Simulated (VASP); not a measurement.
# Li2CuAsO4 (P2_1) in VASP: electric field gradients with r2SCAN

Aim: the electric field gradients of Li2CuAsO4 with r2SCAN.

Program: VASP 6.6.1. These are calculated values, not measurements. Logs are shortened: lines on timing, memory, paths and dates and some standing lists are left out, and cuts for length are marked.

## (1) The cell of the first run

Symmetry: P2_1, No. 4, monoclinic system. Conventional cell: a = 5.578 Å, b = 5.099 Å, c = 6.879 Å, α = 90.00°, β = 91.65°, γ = 90.00°. Within 2.9 Å of Li (site symmetry 1) lie 5 O at 2.00 to 2.84 Å and 1 Li at 2.73 Å and 2 Cu at 2.73 to 2.81 Å. Within 2.6 Å of Li (site symmetry 1) lie 4 O at 1.97 to 2.03 Å. Cu (site symmetry 1) has 3 O at 1.90 to 2.40 Å within 2.5 Å. As (site symmetry 1) has 4 O at 1.72 to 1.75 Å within 2.3 Å. O (site symmetry 1) has 1 As at 1.73 Å and 2 Li at 2.00 to 2.18 Å within 2.3 Å. O (site symmetry 1) has 1 As at 1.72 Å and 2 Li at 1.99 to 2.03 Å within 2.3 Å. Within 2.3 Å of O (site symmetry 1) lie 1 As at 1.75 Å and 1 Cu at 1.92 Å and 2 Li at 2.00 to 2.09 Å. O (site symmetry 1) has 1 As at 1.75 Å and 1 Cu at 1.90 Å and 1 Li at 1.97 Å within 2.3 Å.

## (2) Electric field gradients, r2SCAN

The input, POSCAR:

```
Li2CuAsO4
1.0
    5.5783300000      0.0000000000      0.0000000000
    0.0000000000      5.0989110000      0.0000000000
   -0.1979550000      0.0000000000      6.8757550000
Li Cu As O
4 2 2 8
Direct
    0.0882150000      0.9670700000      0.8173620000
    0.1934180000      0.4858210000      0.5138750000
    0.8065820000      0.9858210000      0.4861250000
    0.9117850000      0.4670700000      0.1826380000
    0.3340450000      0.5493710000      0.0005730000
    0.6659550000      0.0493710000      0.9994270000
    0.2769480000      0.9932470000      0.2666920000
    0.7230520000      0.4932470000      0.7333080000
    0.1301990000      0.1482800000      0.0746230000
    0.1542800000      0.1004820000      0.4786370000
    0.2368240000      0.6529540000      0.2546320000
    0.5846880000      0.0567390000      0.2650250000
    0.4153120000      0.5567390000      0.7349750000
    0.7631760000      0.1529540000      0.7453680000
    0.8457200000      0.6004820000      0.5213630000
    0.8698010000      0.6482800000      0.9253770000
```

The input, INCAR.step1:

```
ALGO = Normal ; EDIFF = 1E-4
ENCUT = 520 ; GGA = PE
ISMEAR = -1 ; LASPH = T
LCHARG = F ; LREAL = Auto
LWAVE = T ; NBANDS = 60
NELM = 100 ; PREC = Accurate
SIGMA = 0.02
```

The input, INCAR.step2:

```
ALGO = Normal ; EDIFF = 1E-8
ENCUT = 520 ; ISIF = 2
ISMEAR = -1 ; ISTART = 1
LASPH = T ; LCHARG = F
LEFG = T ; LMIXTAU = T
LREAL = Auto ; LWAVE = F
METAGGA = R2SCAN ; NBANDS = 60
NELM = 100 ; PREC = Accurate
SIGMA = 0.02
```

The input, KPOINTS:

```
k-points
0
Gamma
  4 4 3
```

Potentials or basis: VASP PAW PBE potentials, release 64 (Li_sv, Cu, As, O).

Command:

```console
$ cat potpaw_PBE.64/Li_sv/POTCAR potpaw_PBE.64/Cu/POTCAR potpaw_PBE.64/As/POTCAR potpaw_PBE.64/O/POTCAR > POTCAR
$ cp INCAR.step1 INCAR
$ mpirun -np 1 vasp_std > vasp.out
$ cp INCAR.step2 INCAR
$ mpirun -np 1 vasp_std > vasp.out
```

OUTCAR:

```text
EDIFF = 1E-8
   ENCUT = 520
   ISIF = 2
   ISMEAR = -1
   ISTART = 1
   LASPH = T
   LREAL = Auto
   METAGGA = R2SCAN
   NELM = 100
   PREC = Accurate

 ion  position               nearest neighbor table
   1  0.088  0.967  0.817-   9 2.00  14 2.09  16 2.18
   2  0.193  0.486  0.514-  13 1.97  10 1.99  11 2.00  15 2.03
   3  0.807  0.986  0.486-  12 1.97  15 1.99  14 2.00  10 2.03
   4  0.912  0.467  0.183-  16 2.00  11 2.09   9 2.18
   5  0.334  0.549  0.001-  13 1.90  11 1.92
   6  0.666  0.049  0.999-  12 1.90  14 1.92
   7  0.277  0.993  0.267-  10 1.72   9 1.73  12 1.75  11 1.75
   8  0.723  0.493  0.733-  15 1.72  16 1.73  13 1.75  14 1.75
   9  0.130  0.148  0.075-   7 1.73   1 2.00   4 2.18
  10  0.154  0.100  0.479-   7 1.72   2 1.99   3 2.03
  11  0.237  0.653  0.255-   7 1.75   5 1.92   2 2.00   4 2.09
  12  0.585  0.057  0.265-   7 1.75   6 1.90   3 1.97
  13  0.415  0.557  0.735-   8 1.75   5 1.90   2 1.97
  14  0.763  0.153  0.745-   8 1.75   6 1.92   3 2.00   1 2.09
  15  0.846  0.600  0.521-   8 1.72   3 1.99   2 2.03
  16  0.870  0.648  0.925-   8 1.73   4 2.00   1 2.18

  LATTYP: Found a simple monoclinic cell.
 ALAT       =     5.5783300000
 B/A-ratio  =     0.9140568952
 C/A-ratio  =     1.2330937755
 COS(beta)  =    -0.0287783684

  Lattice vectors:

 A1 = (   5.5783300000,   0.0000000000,   0.0000000000)
 A2 = (   0.0000000000,   5.0989110000,   0.0000000000)
 A3 = (  -0.1979550000,   0.0000000000,   6.8757550000)

Analysis of symmetry for initial positions (statically):
=====================================================================
 Subroutine PRICEL returns:
 Original cell was already a primitive cell.

 Routine SETGRP: Setting up the symmetry group for a
 simple monoclinic supercell.

 Subroutine GETGRP returns: Found  2 space group operations
 (whereof  1 operations were pure point group operations)
 out of a pool of  4 trial point group operations.

The static configuration has the point symmetry C_1 .
 The point group associated with its full space group is C_2 .

Analysis of symmetry for dynamics (positions and initial velocities):
=====================================================================
 Subroutine PRICEL returns:
 Original cell was already a primitive cell.

 Routine SETGRP: Setting up the symmetry group for a
 simple monoclinic supercell.

 Subroutine GETGRP returns: Found  2 space group operations
 (whereof  1 operations were pure point group operations)
 out of a pool of  4 trial point group operations.

The dynamic configuration has the point symmetry C_1 .
 The point group associated with its full space group is C_2 .

 Subroutine INISYM returns: Found  2 space group operations
 (whereof  1 operations are pure point group operations),
 and found     1 'primitive' translations

----------------------------------------------------------------------------------------

                                     Primitive cell

  volume of cell :     195.5699

  direct lattice vectors                    reciprocal lattice vectors
     5.578330000  0.000000000  0.000000000     0.179265121  0.000000000  0.005161095
     0.000000000  5.098911000  0.000000000     0.000000000  0.196120309  0.000000000
    -0.197955000  0.000000000  6.875755000     0.000000000  0.000000000  0.145438574

  length of vectors
     5.578330000  5.098911000  6.878604001     0.179339400  0.196120309  0.145438574

  position of ions in fractional coordinates (direct lattice)
     0.088215000  0.967070000  0.817362000
     0.193418000  0.485821000  0.513875000
     0.806582000  0.985821000  0.486125000
     0.911785000  0.467070000  0.182638000
     0.334045000  0.549371000  0.000573000
     0.665955000  0.049371000  0.999427000
[... 8 lines left out ...]
     0.845720000  0.600482000  0.521363000
     0.869801000  0.648280000  0.925377000

  ion indices of the primitive-cell ions
   primitive index   ion index
                 1           1
                 2           2
                 3           3
                 4           4
                 5           5
                 6           6
[... 8 lines left out ...]
                15          15
                16          16
[... 76 lines left out ...]
   POTIM  = 0.5000    time-step for ionic-motion
   TEBEG  =    0.0;   TEEND  =   0.0 temperature during run
   PSTRESS=    0.0 pullay stress
   NELECT =      92.0000    total number of electrons
   NUPDOWN=      -1.0000    fix difference up-down
   EMIN   =  10.00;   EMAX   =-10.00  energy-range for DOS
   EFERMI =   0.00;   METHOD = LEGACY
   ISMEAR =    -1;   SIGMA  =   0.02  broadening in eV -4-tet -1-fermi 0-gaus
   EFERMI_NEDOS =   21; number of points for ismear=-14 and -15
   IALGO  =     38    algorithm
   IMIX   =      4    mixing-type and parameters
     AMIX     =   0.40;   BMIX     =  1.00
     AMIX_MAG =   1.60;   BMIX_MAG =  1.00
  volume/ion in A,a.u.               =      12.22        82.49
  Fermi-wavevector in a.u.,A,eV,Ry     =   1.273220  2.406037 22.056255  1.621089
  Thomas-Fermi vector in A             =   2.406055
   LORBIT       =      0    0 simple, 1 ext, 2 COOP (PROOUT), +10 PAW based schemes
   METAGGA = R2SCAN    functional components
   LHFCALC =     F    Hartree Fock is set to
   AEXX    =    0.0000 exact exchange contribution
   IVDW    =     0    specifies the selected vdW correction
   LEPSILON=     F    determine dielectric tensor
   LRPA    =     F    only Hartree local field effects (RPA)
 non-spin polarized calculation
  energy-cutoff  :      520.00
  volume of cell :      195.57
 maximum number of plane-waves:      5289
 NGX is ok and might be reduce to    42
   NGX = 21   NGY = 19   NGZ = 25

 number of electron      91.9999975 magnetization

 Free energy of the ion-electron system (eV)
  ---------------------------------------------------
  ext. energy  EPLUGINS =         0.00000000
  ---------------------------------------------------
  free energy    TOTEN  =      -133.71805714 eV

  energy without entropy =     -133.71805714  energy(sigma->0) =     -133.71805714

 E-fermi :   3.1315     XC(G=0):  -9.9694

 val. band max:        2.6915178001   @ k =   0.0000   0.0000   0.3333
 cond. band min:       4.2813658896   @ k =   0.0000   0.0000   0.0000
 fundamental gap:      1.5898480895
 Fermi energy:         3.1315413356

 k-point     1 :       0.0000    0.0000    0.0000
  band No.  band energies     occupation
      1     -44.2223      2.00000
      2     -44.2213      2.00000
      3     -43.2748      2.00000
      4     -43.2711      2.00000
      5     -19.4871      2.00000
      6     -19.2850      2.00000
[... 1270 lines left out ...]
     57      10.3012      0.00000
     58      10.3012      0.00000
 [bands above 58 left out]

------------------------ aborting loop because EDIFF is reached ----------------------------------------

  FORCE on cell =-STRESS in cart. coord.  units (eV):
  Direction    XX          YY          ZZ          XY          YZ          ZX
  --------------------------------------------------------------------------------------
  -------------------------------------------------------------------------------------
  Total       -6.2383012     -5.8566745     -7.5398067      0.0000000      0.0000000      0.3022108
  in kB      -51.1063537    -47.9799340    -61.7687434      0.0000000      0.0000000      2.4758171
  external PRESSURE =     -53.6183437 kB  Pullay stress =       0.0000000 kB

 VOLUME and BASIS-vectors are now :
 -----------------------------------------------------------------------------
  energy-cutoff  :      520.00
  volume of cell :      195.57
      direct lattice vectors                 reciprocal lattice vectors
     5.578330000  0.000000000  0.000000000     0.179265121  0.000000000  0.005161095
     0.000000000  5.098911000  0.000000000     0.000000000  0.196120309  0.000000000
    -0.197955000  0.000000000  6.875755000     0.000000000  0.000000000  0.145438574

 POSITION                                       TOTAL-FORCE (eV/Angst)
 -----------------------------------------------------------------------------------
      0.33029      4.93100      5.61998        -0.174474      0.090898      0.013853
      0.97723      2.47716      3.53328        -0.029239     -0.043052      0.033798
      4.40315      5.02661      3.34248         0.029239     -0.043052     -0.033798
      5.05008      2.38155      1.25577         0.174474      0.090898     -0.013853
      1.86330      2.80119      0.00394        -0.044938     -0.001885     -0.040663
      3.51708      0.25174      6.87182         0.044938     -0.001885      0.040663
[... 8 lines left out ...]
      4.61450      3.06180      3.58476        -0.280833     -0.230116      0.695295
      4.66885      3.30552      6.36267        -0.252575     -0.305609     -0.477509
 -----------------------------------------------------------------------------------
    total drift:                               -0.000001     -0.039140     -0.000007

  FREE ENERGIE OF THE ION-ELECTRON SYSTEM (eV)
  ---------------------------------------------------
  free  energy   TOTEN  =      -133.7180571440 eV

  energy  without entropy=     -133.7180571440  energy(sigma->0) =     -133.71805714

 Electric field gradients (V/A^2)
---------------------------------------------------------------------
 ion       V_xx      V_yy      V_zz      V_xy      V_xz      V_yz
---------------------------------------------------------------------
   1       0.376     0.122    -0.498    -0.155     0.071    -0.009
   2      -0.197    -0.259     0.456     0.086    -0.453     0.228
   3      -0.197    -0.259     0.456    -0.086    -0.453    -0.228
   4       0.376     0.122    -0.498     0.155     0.071     0.009
   5      30.073    14.916   -44.989   -19.858    31.083   -19.745
   6      30.073    14.916   -44.989    19.858    31.083    19.745
[... 8 lines left out ...]
  15     -28.066   -49.046    77.111    27.550   -79.858   -55.343
  16     -21.135   -19.578    40.713    43.985    68.436    76.275
---------------------------------------------------------------------

 Electric field gradients after diagonalization (V/A^2)
 (convention: |V_zz| > |V_xx| > |V_yy|)
----------------------------------------------------------------------
 ion       V_xx      V_yy      V_zz     asymmetry (V_yy - V_xx)/ V_zz
----------------------------------------------------------------------
   1       0.454     0.050    -0.504       0.802
   2      -0.550    -0.166     0.716       0.536
   3      -0.550    -0.166     0.716       0.536
   4       0.454     0.050    -0.504       0.802
   5      57.027     1.264   -58.291       0.957
   6      57.027     1.264   -58.291       0.957
[... 8 lines left out ...]
  15     -72.274   -68.032   140.306       0.030
  16     -71.872   -63.086   134.959       0.065
----------------------------------------------------------------------

           NMR quadrupolar parameters

 Cq : quadrupolar parameter    Cq=e*Q*V_zz/h
 eta: asymmetry parameters     (V_yy - V_xx)/ V_zz
 Q  : nuclear electric quadrupole moment in mb (millibarn)
----------------------------------------------------------------------
 ion       Cq(MHz)       eta       Q (mb)
----------------------------------------------------------------------
   1      -0.001       0.802       1.000
   2       0.002       0.536       1.000
   3       0.002       0.536       1.000
   4      -0.001       0.802       1.000
   5      -0.141       0.957       1.000
   6      -0.141       0.957       1.000
[... 8 lines left out ...]
  15       0.339       0.030       1.000
  16       0.326       0.065       1.000
----------------------------------------------------------------------
```

Wall time 25 min (1 thread of Intel Xeon Platinum 8259CL at 2.50GHz (Skylake/Cascade Lake), shared host); peak memory 0.39 GiB.

What came out:

```yaml
Free_energy: -133.7181 eV
Largest_force: 0.784 eV/Å
Band_gap_on_the_k_mesh: 1.59 eV (least direct gap 1.60 eV)
Largest_electric_field_gradient_by_atom: Li -0.5, +0.7 (each value once); Cu -58.3; As +28.5; O +135.0, +140.3, +117.7, +124.9 (each value once) V/Å²
```

Forces on the atoms (eV/Å):
```
Li  -0.174  0.091  0.014
Li  -0.029 -0.043  0.034
Li   0.029 -0.043 -0.034
Li   0.174  0.091 -0.014
Cu  -0.045 -0.002 -0.041
Cu   0.045 -0.002  0.041
As  -0.070  0.083  0.399
As   0.070  0.083 -0.399
O    0.253 -0.306  0.478
O    0.281 -0.230 -0.695
O    0.028  0.534 -0.059
O   -0.724 -0.128 -0.071
O    0.724 -0.128  0.071
O   -0.028  0.534  0.059
O   -0.281 -0.230  0.695
O   -0.253 -0.306 -0.478
```

Electric field gradients, principal values (V/Å²):
| atom | least | middle | greatest (by size) |
| --- | --- | --- | --- |
| 1 Li | 0.050 | 0.454 | -0.504 |
| 2 Li | -0.166 | -0.550 | 0.716 |
| 3 Li | -0.166 | -0.550 | 0.716 |
| 4 Li | 0.050 | 0.454 | -0.504 |
| 5 Cu | 1.264 | 57.027 | -58.291 |
| 6 Cu | 1.264 | 57.027 | -58.291 |
| 7 As | -3.496 | -24.966 | 28.462 |
| 8 As | -3.496 | -24.966 | 28.462 |
| 9 O | -63.086 | -71.872 | 134.959 |
| 10 O | -68.032 | -72.274 | 140.306 |
| 11 O | -25.968 | -91.687 | 117.656 |
| 12 O | -22.904 | -102.037 | 124.941 |
| 13 O | -22.904 | -102.037 | 124.941 |
| 14 O | -25.968 | -91.687 | 117.656 |
| 15 O | -68.032 | -72.274 | 140.306 |
| 16 O | -63.086 | -71.872 | 134.959 |

Caveat: the cutoff is under 1.25 times the usual one of these potentials, so pressure, stress and relaxed cells hold a basis-set (Pulay) error; without QUAD_EFG the Cq values of the log hold for a quadrupole moment of 1 mb, not for the nuclei; the PAW data sets were made with another functional, which shifts forces and pressure a little. A k mesh can miss the band edges.
